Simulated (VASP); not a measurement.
# Sr2H3NO6 (P-62m) in VASP: a series of runs

One crystal, Sr2H3NO6, is run at these levels: PBE, r2SCAN; tasks: electric field gradients.

Everything below comes from runs of VASP 6.6.1. Logs are shortened: lines on timing, memory, paths and dates and some standing lists are left out, and cuts for length are marked.

### 1 Starting point

The structure is hexagonal, space group P-62m (No. 189). Conventional cell: a = 6.604 Å, b = 6.604 Å, c = 3.558 Å, α = 90.00°, β = 90.00°, γ = 120.00°. Sr (site symmetry -6) has 9 O at 2.63 to 2.80 Å and 6 H at 2.84 Å as nearest neighbours. H (site symmetry m2m) is surrounded by 1 O at 0.82 Å. N (site symmetry -62m) is surrounded by 3 O at 1.25 Å. O (site symmetry m2m) has 1 N at 1.25 Å as nearest neighbours. Around O (site symmetry m2m) lie 1 H at 0.82 Å.

### 2 Electric field gradients, PBE

INCAR reads:

```
PREC = Accurate
ENCUT = 520
EDIFF = 1E-8
ISMEAR = -1
SIGMA = 0.02
LREAL = False
LASPH = True
NELM = 100
ALGO = Normal
ISIF = 2
LWAVE = False
LCHARG = False
GGA = PE
LEFG = True
NBANDS = 44
```

KPOINTS reads:

```
Automatic mesh
0
Gamma
  4 4 6
```

POSCAR reads:

```
Sr2H3NO6
1.0
    6.6037000000      0.0000000000      0.0000000000
   -3.3018500000      5.7189719590      0.0000000000
    0.0000000000      0.0000000000      3.5585000000
Sr H N O
2 3 1 6
Direct
    0.6666666667      0.3333333333      0.0000000000
    0.3333333333      0.6666666667      0.0000000000
    0.3291000000      0.3291000000      0.5000000000
    0.0000000000      0.6709000000      0.5000000000
    0.6709000000      0.0000000000      0.5000000000
    0.0000000000      0.0000000000      0.0000000000
    0.0000000000      0.1900000000      0.0000000000
    0.1900000000      0.0000000000      0.0000000000
    0.8100000000      0.8100000000      0.0000000000
    0.4532000000      0.4532000000      0.5000000000
    0.0000000000      0.5468000000      0.5000000000
    0.5468000000      0.0000000000      0.5000000000
```

Potentials or basis: VASP PAW PBE potentials, release 64 (Sr_sv, H, N, O).

Run with:

```
cat potpaw_PBE.64/Sr_sv/POTCAR potpaw_PBE.64/H/POTCAR potpaw_PBE.64/N/POTCAR potpaw_PBE.64/O/POTCAR > POTCAR
mpirun -np 1 vasp_std > vasp.out
```

OUTCAR:

```text
PREC = Accurate
   ENCUT = 520
   EDIFF = 1E-8
   ISMEAR = -1
   LREAL = False
   LASPH = True
   NELM = 100
   ISIF = 2
   GGA = PE

 ion  position               nearest neighbor table
   1  0.667  0.333  0.000-  12 2.63  12 2.63  11 2.63  11 2.63  10 2.63  10 2.63   7 2.80   8 2.80
                             9 2.80   5 2.84   5 2.84   4 2.84   4 2.84   3 2.84   3 2.84   2 3.81
   2  0.333  0.667  0.000-  11 2.63  11 2.63  12 2.63  12 2.63  10 2.63  10 2.63   8 2.80   7 2.80
                             9 2.80   4 2.84   4 2.84   5 2.84   5 2.84   3 2.84   3 2.84   1 3.81
   3  0.329  0.329  0.500-  10 0.82   1 2.84   1 2.84   2 2.84   2 2.84
   4  0.000  0.671  0.500-  11 0.82   2 2.84   2 2.84   1 2.84   1 2.84
   5  0.671  0.000  0.500-  12 0.82   1 2.84   1 2.84   2 2.84   2 2.84
   6  0.000  0.000  0.000-   8 1.25   7 1.25   9 1.25
   7  0.000  0.190  0.000-   6 1.25   1 2.80   2 2.80
   8  0.190  0.000  0.000-   6 1.25   2 2.80   1 2.80
   9  0.810  0.810  0.000-   6 1.25   2 2.80   1 2.80
  10  0.453  0.453  0.500-   3 0.82   1 2.63   1 2.63   2 2.63   2 2.63
  11  0.000  0.547  0.500-   4 0.82   2 2.63   2 2.63   1 2.63   1 2.63
  12  0.547  0.000  0.500-   5 0.82   1 2.63   1 2.63   2 2.63   2 2.63

  LATTYP: Found a hexagonal cell.
 ALAT       =     6.6037000000
 C/A-ratio  =     0.5388645759

  Lattice vectors:

 A1 = (   6.6037000000,   0.0000000000,   0.0000000000)
 A2 = (  -3.3018500000,   5.7189719590,   0.0000000000)
 A3 = (   0.0000000000,   0.0000000000,   3.5585000000)

Analysis of symmetry for initial positions (statically):
=====================================================================
 Subroutine PRICEL returns:
 Original cell was already a primitive cell.

 Routine SETGRP: Setting up the symmetry group for a
 hexagonal supercell.

 Subroutine GETGRP returns: Found 12 space group operations
 (whereof 12 operations were pure point group operations)
 out of a pool of 24 trial point group operations.

The static configuration has the point symmetry D_3h.

Analysis of symmetry for dynamics (positions and initial velocities):
=====================================================================
 Subroutine PRICEL returns:
 Original cell was already a primitive cell.

[... 938 lines left out ...]
  energy-cutoff  :      520.00
  volume of cell :      134.39
      direct lattice vectors                 reciprocal lattice vectors
     6.603700000  0.000000000  0.000000000     0.151430259  0.087428301  0.000000000
    -3.301850000  5.718971959  0.000000000     0.000000000  0.174856601  0.000000000
     0.000000000  0.000000000  3.558500000     0.000000000  0.000000000  0.281017283

 POSITION                                       TOTAL-FORCE (eV/Angst)
 -----------------------------------------------------------------------------------
      3.30185      1.90632      0.00000         0.000000     -0.000000     -0.000000
     -0.00000      3.81265      0.00000        -0.000000     -0.000000     -0.000000
      1.08664      1.88211      1.77925        -6.889720    -11.933344     -0.000000
     -2.21521      3.83686      1.77925        -6.889720     11.933344     -0.000000
      4.43042      0.00000      1.77925        13.779439     -0.000000     -0.000000
      0.00000      0.00000      0.00000        -0.000000     -0.000000     -0.000000
     -0.62735      1.08660      0.00000        -0.400200      0.693167      0.000000
      1.25470      0.00000      0.00000         0.800401     -0.000000      0.000000
      2.67450      4.63237      0.00000        -0.400200     -0.693167     -0.000000
      1.49640      2.59184      1.77925         6.807762     11.791390     -0.000000
     -1.80545      3.12713      1.77925         6.807762    -11.791390     -0.000000
      3.61090      0.00000      1.77925       -13.615524     -0.000000     -0.000000
 -----------------------------------------------------------------------------------
    total drift:                               -0.000001     -0.000002     -0.000001

  FREE ENERGIE OF THE ION-ELECTRON SYSTEM (eV)
  ---------------------------------------------------
  free  energy   TOTEN  =       -67.6970675599 eV

  energy  without entropy=      -67.6970675599  energy(sigma->0) =      -67.69706756

 Electric field gradients (V/A^2)
---------------------------------------------------------------------
 ion       V_xx      V_yy      V_zz      V_xy      V_xz      V_yz
---------------------------------------------------------------------
   1      18.377    18.377   -36.755     0.000     0.000    -0.000
   2      18.377    18.377   -36.755     0.000     0.000     0.000
   3     -15.292    76.506   -61.214    79.500    -0.000    -0.000
   4     -15.292    76.504   -61.213   -79.490    -0.000     0.000
   5     122.396   -61.183   -61.213     0.004    -0.000    -0.000
   6       2.554     2.552    -5.106    -0.002     0.000     0.000
   7     -90.677   111.280   -20.603  -174.904    -0.000     0.000
   8     212.263  -191.659   -20.603    -0.002     0.000     0.000
   9     -90.677   111.281   -20.604   174.901     0.000    -0.000
  10     -10.525    51.779   -41.254    53.956     0.000     0.000
  11     -10.525    51.779   -41.254   -53.959    -0.000     0.000
  12      82.933   -41.679   -41.254    -0.001     0.000     0.000
---------------------------------------------------------------------

 Electric field gradients after diagonalization (V/A^2)
 (convention: |V_zz| > |V_xx| > |V_yy|)
----------------------------------------------------------------------
 ion       V_xx      V_yy      V_zz     asymmetry (V_yy - V_xx)/ V_zz
----------------------------------------------------------------------
   1      18.377    18.377   -36.755       0.000
   2      18.377    18.377   -36.755       0.000
   3     -61.214   -61.191   122.405       0.000
   4     -61.213   -61.183   122.396       0.000
   5     -61.213   -61.183   122.396       0.000
   6       2.555     2.551    -5.106       0.001
   7    -191.659   -20.603   212.263       0.806
   8    -191.659   -20.603   212.263       0.806
   9    -191.657   -20.604   212.261       0.806
  10     -41.677   -41.254    82.930       0.005
  11     -41.679   -41.254    82.933       0.005
  12     -41.679   -41.254    82.933       0.005
----------------------------------------------------------------------

           NMR quadrupolar parameters

 Cq : quadrupolar parameter    Cq=e*Q*V_zz/h
 eta: asymmetry parameters     (V_yy - V_xx)/ V_zz
 Q  : nuclear electric quadrupole moment in mb (millibarn)
----------------------------------------------------------------------
 ion       Cq(MHz)       eta       Q (mb)
----------------------------------------------------------------------
   1      -0.089       0.000       1.000
   2      -0.089       0.000       1.000
   3       0.296       0.000       1.000
   4       0.296       0.000       1.000
   5       0.296       0.000       1.000
   6      -0.012       0.001       1.000
   7       0.513       0.806       1.000
   8       0.513       0.806       1.000
   9       0.513       0.806       1.000
  10       0.201       0.005       1.000
  11       0.201       0.005       1.000
  12       0.201       0.005       1.000
----------------------------------------------------------------------
```

stdout:

```text
POSCAR found type information on POSCAR SrH N O
 POSCAR found :  4 types and      12 ions
 scaLAPACK will be used
 LDA part: xc-table for (Slater+PW92), standard interpolation
 POSCAR, INCAR and KPOINTS ok, starting setup
 FFT: planning ... GRIDC
 FFT: planning ... GRID_SOFT
 FFT: planning ... GRID
 WAVECAR not read
 entering main loop
ion   1

ion   2

ion   3

ion   4

ion   5

ion   6

ion   7

ion   8

ion   9

ion  10

ion  11

ion  12
```

Run time: 2 min. Hardware: 1 thread of Intel Xeon 6975P-C (Granite Rapids), shared host; peak memory 0.3 GiB.

Results:

```yaml
Free_energy: -67.6971 eV
Pressure: 16.3 GPa
Largest_force: 13.779 eV/Å
Band_gap_on_the_k_mesh: 3.17 eV, indirect (least direct gap 3.58 eV)
```

Forces in eV/Å, atoms in the order of the input:
```
Sr    0.000   0.000   0.000
Sr    0.000   0.000   0.000
H    -6.890 -11.933   0.000
H    -6.890  11.933   0.000
H    13.779   0.000   0.000
N     0.000   0.000   0.000
O    -0.400   0.693   0.000
O     0.800   0.000   0.000
O    -0.400  -0.693   0.000
O     6.808  11.791   0.000
O     6.808 -11.791   0.000
O   -13.616   0.000   0.000
```

Levels at points of the mesh, in eV from the valence-band top:
```
           k point  band 30  band 31  band 32  band 33  band 34  band 35
(0.00, 0.00, 0.00)    -0.09    -0.09    -0.05     3.73     5.49     6.15
(0.50, 0.00, 0.00)    -0.40    -0.12    -0.01     3.65     6.44     6.95
(0.00, 0.00, 0.50)    -0.62    -0.50    -0.48     3.17     8.00     8.00
(0.50, 0.00, 0.50)    -0.63    -0.52    -0.33     3.28     7.84     8.31
```

Electric field gradients, principal values (V/Å²):
```csv
atom,Vxx,Vyy,Vzz
1 Sr,18.377,18.377,-36.755
2 Sr,18.377,18.377,-36.755
3 H,-61.191,-61.214,122.405
4 H,-61.183,-61.213,122.396
5 H,-61.183,-61.213,122.396
6 N,2.551,2.555,-5.106
7 O,-20.603,-191.659,212.263
8 O,-20.603,-191.659,212.263
9 O,-20.604,-191.657,212.261
10 O,-41.254,-41.677,82.930
11 O,-41.254,-41.679,82.933
12 O,-41.254,-41.679,82.933
```

Caveat: the standard files for N, O and F lose accuracy on very short bonds; so large a pressure means that the cell lies far from this level's equilibrium, or that cutoff or potentials fall short; forces of over 1 eV/Å show positions far from the minimum, so gaps and moduli don't describe the material at rest.

(Part 1 of 2 ends here.)
